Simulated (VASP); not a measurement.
# Li2ZnCl4 (Fd-3m) in VASP: single point with r2SCAN

Aim: the single point of Li2ZnCl4 with r2SCAN.

Program: VASP 6.6.1. These are calculated values, not measurements. Logs are shortened: lines on timing, memory, paths and dates and some standing lists are left out, and cuts for length are marked.

### 1 The cell of the first run

The structure is cubic, space group Fd-3m (No. 227). The conventional cell has a = 10.386 Å, b = 10.386 Å, c = 10.386 Å, α = 90.00°, β = 90.00°, γ = 90.00°. Within 3.4 Å of Li (site symmetry -3m) lie 6 Cl at 2.57 Å. Within 3.0 Å of Zn (site symmetry -43m) lie 4 Cl at 2.30 Å. Within 3.0 Å of Cl (site symmetry 3m) lie 1 Zn at 2.30 Å and 3 Li at 2.57 Å.

### 2 Single point, r2SCAN

File POSCAR:

```
Li2ZnCl4
1.0
    0.0000000000      5.1930854100      5.1930854100
    5.1930854100      0.0000000000      5.1930854100
    5.1930854100      5.1930854100      0.0000000000
Li Zn Cl
4 2 8
Direct
    0.1250000000      0.1250000000      0.1250000000
    0.6250000000      0.1250000000      0.1250000000
    0.1250000000      0.1250000000      0.6250000000
    0.1250000000      0.6250000000      0.1250000000
    0.7500000000      0.7500000000      0.7500000000
    0.5000000000      0.5000000000      0.5000000000
    0.8775875698      0.8775875698      0.8775875698
    0.8827627093      0.3724124302      0.3724124302
    0.8775875698      0.8775875698      0.3672372907
    0.3724124302      0.8827627093      0.3724124302
    0.3672372907      0.8775875698      0.8775875698
    0.3724124302      0.3724124302      0.3724124302
    0.8775875698      0.3672372907      0.8775875698
    0.3724124302      0.3724124302      0.8827627093
```

File INCAR.step1:

```
PREC = Accurate
ENCUT = 520
ISMEAR = -1
SIGMA = 0.02
LREAL = False
LASPH = True
NELM = 60
NBANDS = 59
GGA = PE
ALGO = Normal
EDIFF = 1E-4
LWAVE = True
LCHARG = False
```

File INCAR.step2:

```
PREC = Accurate
ENCUT = 520
EDIFF = 1E-6
ISMEAR = -1
SIGMA = 0.02
LREAL = False
LASPH = True
NELM = 60
ALGO = Normal
ISIF = 2
LWAVE = False
LCHARG = False
METAGGA = R2SCAN
LMIXTAU = True
NBANDS = 59
ISTART = 1
```

File KPOINTS:

```
regular mesh
0
Gamma
  6 6 6
```

Potentials or basis: VASP PAW PBE potentials, release 64 (Li_sv, Zn, Cl).

Started as:

```
$ cat potpaw_PBE.64/Li_sv/POTCAR potpaw_PBE.64/Zn/POTCAR potpaw_PBE.64/Cl/POTCAR > POTCAR
$ cp INCAR.step1 INCAR
$ mpirun -np 1 vasp_std > vasp.out
$ cp INCAR.step2 INCAR
$ mpirun -np 1 vasp_std > vasp.out
```

OUTCAR:

```text
PREC = Accurate
   ENCUT = 520
   EDIFF = 1E-6
   ISMEAR = -1
   LREAL = False
   LASPH = True
   NELM = 60
   ISIF = 2
   METAGGA = R2SCAN
   ISTART = 1

 ion  position               nearest neighbor table
   1  0.125  0.125  0.125-   8 2.57   9 2.57  10 2.57  11 2.57  13 2.57  14 2.57
   2  0.625  0.125  0.125-   7 2.57  12 2.57  10 2.57  13 2.57   9 2.57  14 2.57
   3  0.125  0.125  0.625-   7 2.57  12 2.57  10 2.57  11 2.57   8 2.57  13 2.57
   4  0.125  0.625  0.125-   7 2.57  12 2.57  11 2.57   8 2.57   9 2.57  14 2.57
   5  0.750  0.750  0.750-   9 2.30  11 2.30  13 2.30   7 2.30
   6  0.500  0.500  0.500-   8 2.30  10 2.30  14 2.30  12 2.30
   7  0.878  0.878  0.878-   5 2.30   3 2.57   4 2.57   2 2.57
   8  0.883  0.372  0.372-   6 2.30   1 2.57   4 2.57   3 2.57
   9  0.878  0.878  0.367-   5 2.30   1 2.57   4 2.57   2 2.57
  10  0.372  0.883  0.372-   6 2.30   1 2.57   2 2.57   3 2.57
  11  0.367  0.878  0.878-   5 2.30   1 2.57   4 2.57   3 2.57
  12  0.372  0.372  0.372-   6 2.30   3 2.57   4 2.57   2 2.57
  13  0.878  0.367  0.878-   5 2.30   1 2.57   2 2.57   3 2.57
  14  0.372  0.372  0.883-   6 2.30   1 2.57   4 2.57   2 2.57

  LATTYP: Found a face centered cubic cell.
 ALAT       =    10.3861708200

  Lattice vectors:

 A1 = (   0.0000000000,   5.1930854100,   5.1930854100)
 A2 = (   5.1930854100,   0.0000000000,   5.1930854100)
 A3 = (   5.1930854100,   5.1930854100,   0.0000000000)

Analysis of symmetry for initial positions (statically):
=====================================================================
 Subroutine PRICEL returns:
 Original cell was already a primitive cell.

 Routine SETGRP: Setting up the symmetry group for a
 face centered cubic supercell.

 Subroutine GETGRP returns: Found 48 space group operations
 (whereof 24 operations were pure point group operations)
 out of a pool of 48 trial point group operations.

The static configuration has the point symmetry T_d .
 The point group associated with its full space group is O_h .

Analysis of symmetry for dynamics (positions and initial velocities):
=====================================================================
 Subroutine PRICEL returns:
 Original cell was already a primitive cell.

 Routine SETGRP: Setting up the symmetry group for a
 face centered cubic supercell.

 Subroutine GETGRP returns: Found 48 space group operations
 (whereof 24 operations were pure point group operations)
 out of a pool of 48 trial point group operations.

The dynamic configuration has the point symmetry T_d .
 The point group associated with its full space group is O_h .

 Subroutine INISYM returns: Found 48 space group operations
 (whereof 24 operations are pure point group operations),
 and found     1 'primitive' translations

----------------------------------------------------------------------------------------

                                     Primitive cell

  volume of cell :     280.0957

  direct lattice vectors                    reciprocal lattice vectors
     0.000000000  5.193085410  5.193085410    -0.096281875  0.096281875  0.096281875
     5.193085410  0.000000000  5.193085410     0.096281875 -0.096281875  0.096281875
     5.193085410  5.193085410  0.000000000     0.096281875  0.096281875 -0.096281875

  length of vectors
     7.344131817  7.344131817  7.344131817     0.166765099  0.166765099  0.166765099

  position of ions in fractional coordinates (direct lattice)
     0.125000000  0.125000000  0.125000000
     0.625000000  0.125000000  0.125000000
     0.125000000  0.125000000  0.625000000
     0.125000000  0.625000000  0.125000000
     0.750000000  0.750000000  0.750000000
     0.500000000  0.500000000  0.500000000
     0.877587570  0.877587570  0.877587570
     0.882762709  0.372412430  0.372412430
     0.877587570  0.877587570  0.367237291
     0.372412430  0.882762709  0.372412430
     0.367237291  0.877587570  0.877587570
     0.372412430  0.372412430  0.372412430
     0.877587570  0.367237291  0.877587570
     0.372412430  0.372412430  0.882762709

  ion indices of the primitive-cell ions
   primitive index   ion index
                 1           1
                 2           2
                 3           3
                 4           4
                 5           5
                 6           6
                 7           7
                 8           8
                 9           9
                10          10
                11          11
                12          12
                13          13
                14          14

----------------------------------------------------------------------------------------

 KPOINTS: regular mesh

Automatic generation of k-mesh.
 Grid dimensions read from file:
 generate k-points for:    6    6    6

 Generating k-lattice:

  Cartesian coordinates                     Fractional coordinates (reciprocal lattice)
    -0.016046979  0.016046979  0.016046979     0.166666667  0.000000000  0.000000000
     0.016046979 -0.016046979  0.016046979     0.000000000  0.166666667  0.000000000
     0.016046979  0.016046979 -0.016046979     0.000000000  0.000000000  0.166666667

  Length of vectors
     0.027794183  0.027794183  0.027794183

  Shift w.r.t. Gamma in fractional coordinates (k-lattice)
     0.000000000  0.000000000  0.000000000

 Subroutine IBZKPT returns following result:
 ===========================================

 Found     16 irreducible k-points:

 Following reciprocal coordinates:
            Coordinates               Weight
  0.000000  0.000000  0.000000      1.000000
  0.166667  0.000000  0.000000      8.000000
  0.333333  0.000000  0.000000      8.000000
  0.500000  0.000000  0.000000      4.000000
  0.166667  0.166667  0.000000      6.000000
  0.333333  0.166667  0.000000     24.000000
[... 8 lines left out ...]
 -0.333333  0.333333  0.166667     24.000000
 -0.333333  0.500000  0.166667     12.000000
   k-points           NKPTS =     16   k-points in BZ     NKDIM =     16   number of bands    NBANDS=     59
   number of dos      NEDOS =    301   number of ions     NIONS =     14
   total plane-waves  NPLWV = 175616
   dimension x,y,z NGX =    56 NGY =   56 NGZ =   56
   dimension x,y,z NGXF=   112 NGYF=  112 NGZF=  112
   ions per type =               4   2   8
   NGX,Y,Z   is equivalent  to a cutoff of  12.68, 12.68, 12.68 a.u.
   NGXF,Y,Z  is equivalent  to a cutoff of  25.35, 25.35, 25.35 a.u.
 SYSTEM =  unknown system
   PREC   = accura    normal or accurate (medium, high low for compatibility)
   ISTART =      1    job   : 0-new  1-cont  2-samecut
   ICHARG =      0    charge: 1-file 2-atom 10-const
   ISPIN  =      1    spin polarized calculation?
   LNONCOLLINEAR =      F non collinear calculations
   LSORBIT =      F    spin-orbit coupling
   LASPH  =      T    aspherical Exc in radial PAW
   ENCUT  =  520.0 eV  38.22 Ry    6.18 a.u.  13.66 13.66 13.66*2*pi/ulx,y,z
   NELM   =     60;   NELMIN=  2; NELMDL=  0     # of ELM steps
   EDIFF  = 0.1E-05   stopping-criterion for ELM
   LREAL  =      F    real-space projection
   EDIFFG = 0.1E-04   stopping-criterion for IOM
   NSW    =      0    number of steps for IOM
   IBRION =     -1    ionic relax: 0-MD 1-quasi-New 2-CG
   NFREE  =      0    steps in history (QN), initial steepest desc. (CG)
   ISIF   =      2    stress and relaxation
   ISYM   =      2    0-nonsym 1-usesym 2-fastsym
   POTIM  = 0.5000    time-step for ionic-motion
   TEBEG  =    0.0;   TEEND  =   0.0 temperature during run
   PSTRESS=    0.0 pullay stress
   NELECT =      92.0000    total number of electrons
   NUPDOWN=      -1.0000    fix difference up-down
   EMIN   =  10.00;   EMAX   =-10.00  energy-range for DOS
   EFERMI =   0.00;   METHOD = LEGACY
   ISMEAR =    -1;   SIGMA  =   0.02  broadening in eV -4-tet -1-fermi 0-gaus
   EFERMI_NEDOS =   21; number of points for ismear=-14 and -15
   IALGO  =     38    algorithm
   IMIX   =      4    mixing-type and parameters
     AMIX     =   0.40;   BMIX     =  1.00
     AMIX_MAG =   1.60;   BMIX_MAG =  1.00
  volume/ion in A,a.u.               =      20.01       135.01
  Fermi-wavevector in a.u.,A,eV,Ry     =   1.129541  2.134523 17.359166  1.275863
  Thomas-Fermi vector in A             =   2.266235
   LORBIT       =      0    0 simple, 1 ext, 2 COOP (PROOUT), +10 PAW based schemes
   METAGGA = R2SCAN    functional components
   LHFCALC =     F    Hartree Fock is set to
   AEXX    =    0.0000 exact exchange contribution
   IVDW    =     0    specifies the selected vdW correction
   LEPSILON=     F    determine dielectric tensor
   LRPA    =     F    only Hartree local field effects (RPA)
 non-spin polarized calculation
  energy-cutoff  :      520.00
  volume of cell :      280.10
 maximum number of plane-waves:      7631
 NGX is ok and might be reduce to    56
   NGX = 27   NGY = 27   NGZ = 27

 number of electron      92.0000023 magnetization

 Free energy of the ion-electron system (eV)
  ---------------------------------------------------
  ext. energy  EPLUGINS =         0.00000000
  ---------------------------------------------------
  free energy    TOTEN  =      -100.54320505 eV

  energy without entropy =     -100.54320505  energy(sigma->0) =     -100.54320505

 E-fermi :   0.0312     XC(G=0):  -9.1221

 val. band max:       -0.4168853286   @ k =   0.0000   0.0000   0.0000
 cond. band min:       4.5136943173   @ k =   0.0000   0.0000   0.0000
 fundamental gap:      4.9305796459
 Fermi energy:         0.0311939651

 k-point     1 :       0.0000    0.0000    0.0000
  band No.  band energies     occupation
      1     -45.3329      2.00000
      2     -45.3315      2.00000
      3     -45.3315      2.00000
      4     -45.3315      2.00000
      5     -14.6868      2.00000
      6     -14.1933      2.00000
[... 965 lines left out ...]
     57       9.7514      0.00000
     58       9.7514      0.00000
 [bands above 58 left out]

------------------------ aborting loop because EDIFF is reached ----------------------------------------

  FORCE on cell =-STRESS in cart. coord.  units (eV):
  Direction    XX          YY          ZZ          XY          YZ          ZX
  --------------------------------------------------------------------------------------
  -------------------------------------------------------------------------------------
  Total       -1.7315118     -1.7315118     -1.7315118     -0.0000000     -0.0000000      0.0000000
  in kB       -9.9044334     -9.9044334     -9.9044334     -0.0000000     -0.0000000      0.0000000
  external PRESSURE =      -9.9044334 kB  Pullay stress =       0.0000000 kB

 VOLUME and BASIS-vectors are now :
 -----------------------------------------------------------------------------
  energy-cutoff  :      520.00
  volume of cell :      280.10
      direct lattice vectors                 reciprocal lattice vectors
     0.000000000  5.193085410  5.193085410    -0.096281875  0.096281875  0.096281875
     5.193085410  0.000000000  5.193085410     0.096281875 -0.096281875  0.096281875
     5.193085410  5.193085410  0.000000000     0.096281875  0.096281875 -0.096281875

 POSITION                                       TOTAL-FORCE (eV/Angst)
 -----------------------------------------------------------------------------------
      1.29827      1.29827      1.29827        -0.000000     -0.000000     -0.000000
      1.29827      3.89481      3.89481        -0.000000     -0.000000     -0.000000
      3.89481      3.89481      1.29827        -0.000000     -0.000000     -0.000000
      3.89481      1.29827      3.89481        -0.000000     -0.000000     -0.000000
      7.78963      7.78963      7.78963        -0.000000     -0.000000     -0.000000
      5.19309      5.19309      5.19309        -0.000000     -0.000000     -0.000000
      9.11477      9.11477      9.11477         0.014698      0.014698      0.014698
      3.86794      6.51823      6.51823        -0.014698      0.014698      0.014698
      6.46448      6.46448      9.11477        -0.014698     -0.014698      0.014698
      6.51823      3.86794      6.51823         0.014698     -0.014698      0.014698
      9.11477      6.46448      6.46448         0.014698     -0.014698     -0.014698
      3.86794      3.86794      3.86794        -0.014698     -0.014698     -0.014698
      6.46448      9.11477      6.46448        -0.014698      0.014698     -0.014698
      6.51823      6.51823      3.86794         0.014698      0.014698     -0.014698
 -----------------------------------------------------------------------------------
    total drift:                               -0.000000     -0.000000      0.000000

  FREE ENERGIE OF THE ION-ELECTRON SYSTEM (eV)
  ---------------------------------------------------
  free  energy   TOTEN  =      -100.5432050512 eV

  energy  without entropy=     -100.5432050512  energy(sigma->0) =     -100.54320505
```

Run time: 17 min. Hardware: 1 thread of Intel Xeon Platinum 8488C (Sapphire Rapids), shared host; peak memory 0.56 GiB.

Results:

```
Free energy            : -100.5432 eV
Largest force          : 0.025 eV/Å
Band gap on the k mesh : 4.93 eV
```

Forces on the atoms (eV/Å):
```
Li   0.000  0.000  0.000
Li   0.000  0.000  0.000
Li   0.000  0.000  0.000
Li   0.000  0.000  0.000
Zn   0.000  0.000  0.000
Zn   0.000  0.000  0.000
Cl   0.015  0.015  0.015
Cl  -0.015  0.015  0.015
Cl  -0.015 -0.015  0.015
Cl   0.015 -0.015  0.015
Cl   0.015 -0.015 -0.015
Cl  -0.015 -0.015 -0.015
Cl  -0.015  0.015 -0.015
Cl   0.015  0.015 -0.015
```

Levels at points of the mesh, in eV from the valence-band top:
```csv
k point,band 43,band 44,band 45,band 46,band 47,band 48,band 49,band 50
"(0.00, 0.00, 0.00)",-0.20,0.00,0.00,0.00,4.93,5.08,7.39,7.39
"(0.50, 0.00, 0.00)",-0.23,-0.23,-0.11,-0.11,5.88,6.00,7.88,7.88
"(0.50, 0.50, 0.00)",-0.43,-0.43,-0.23,-0.23,6.58,6.58,8.00,8.00
```

Caveat: the cutoff is under 1.25 times the usual one of these potentials, so pressure, stress and relaxed cells hold a basis-set (Pulay) error; the PAW data sets were made with another functional, which shifts forces and pressure a little. r2SCAN opens gaps a little over a GGA but as a rule still falls short of measured ones.
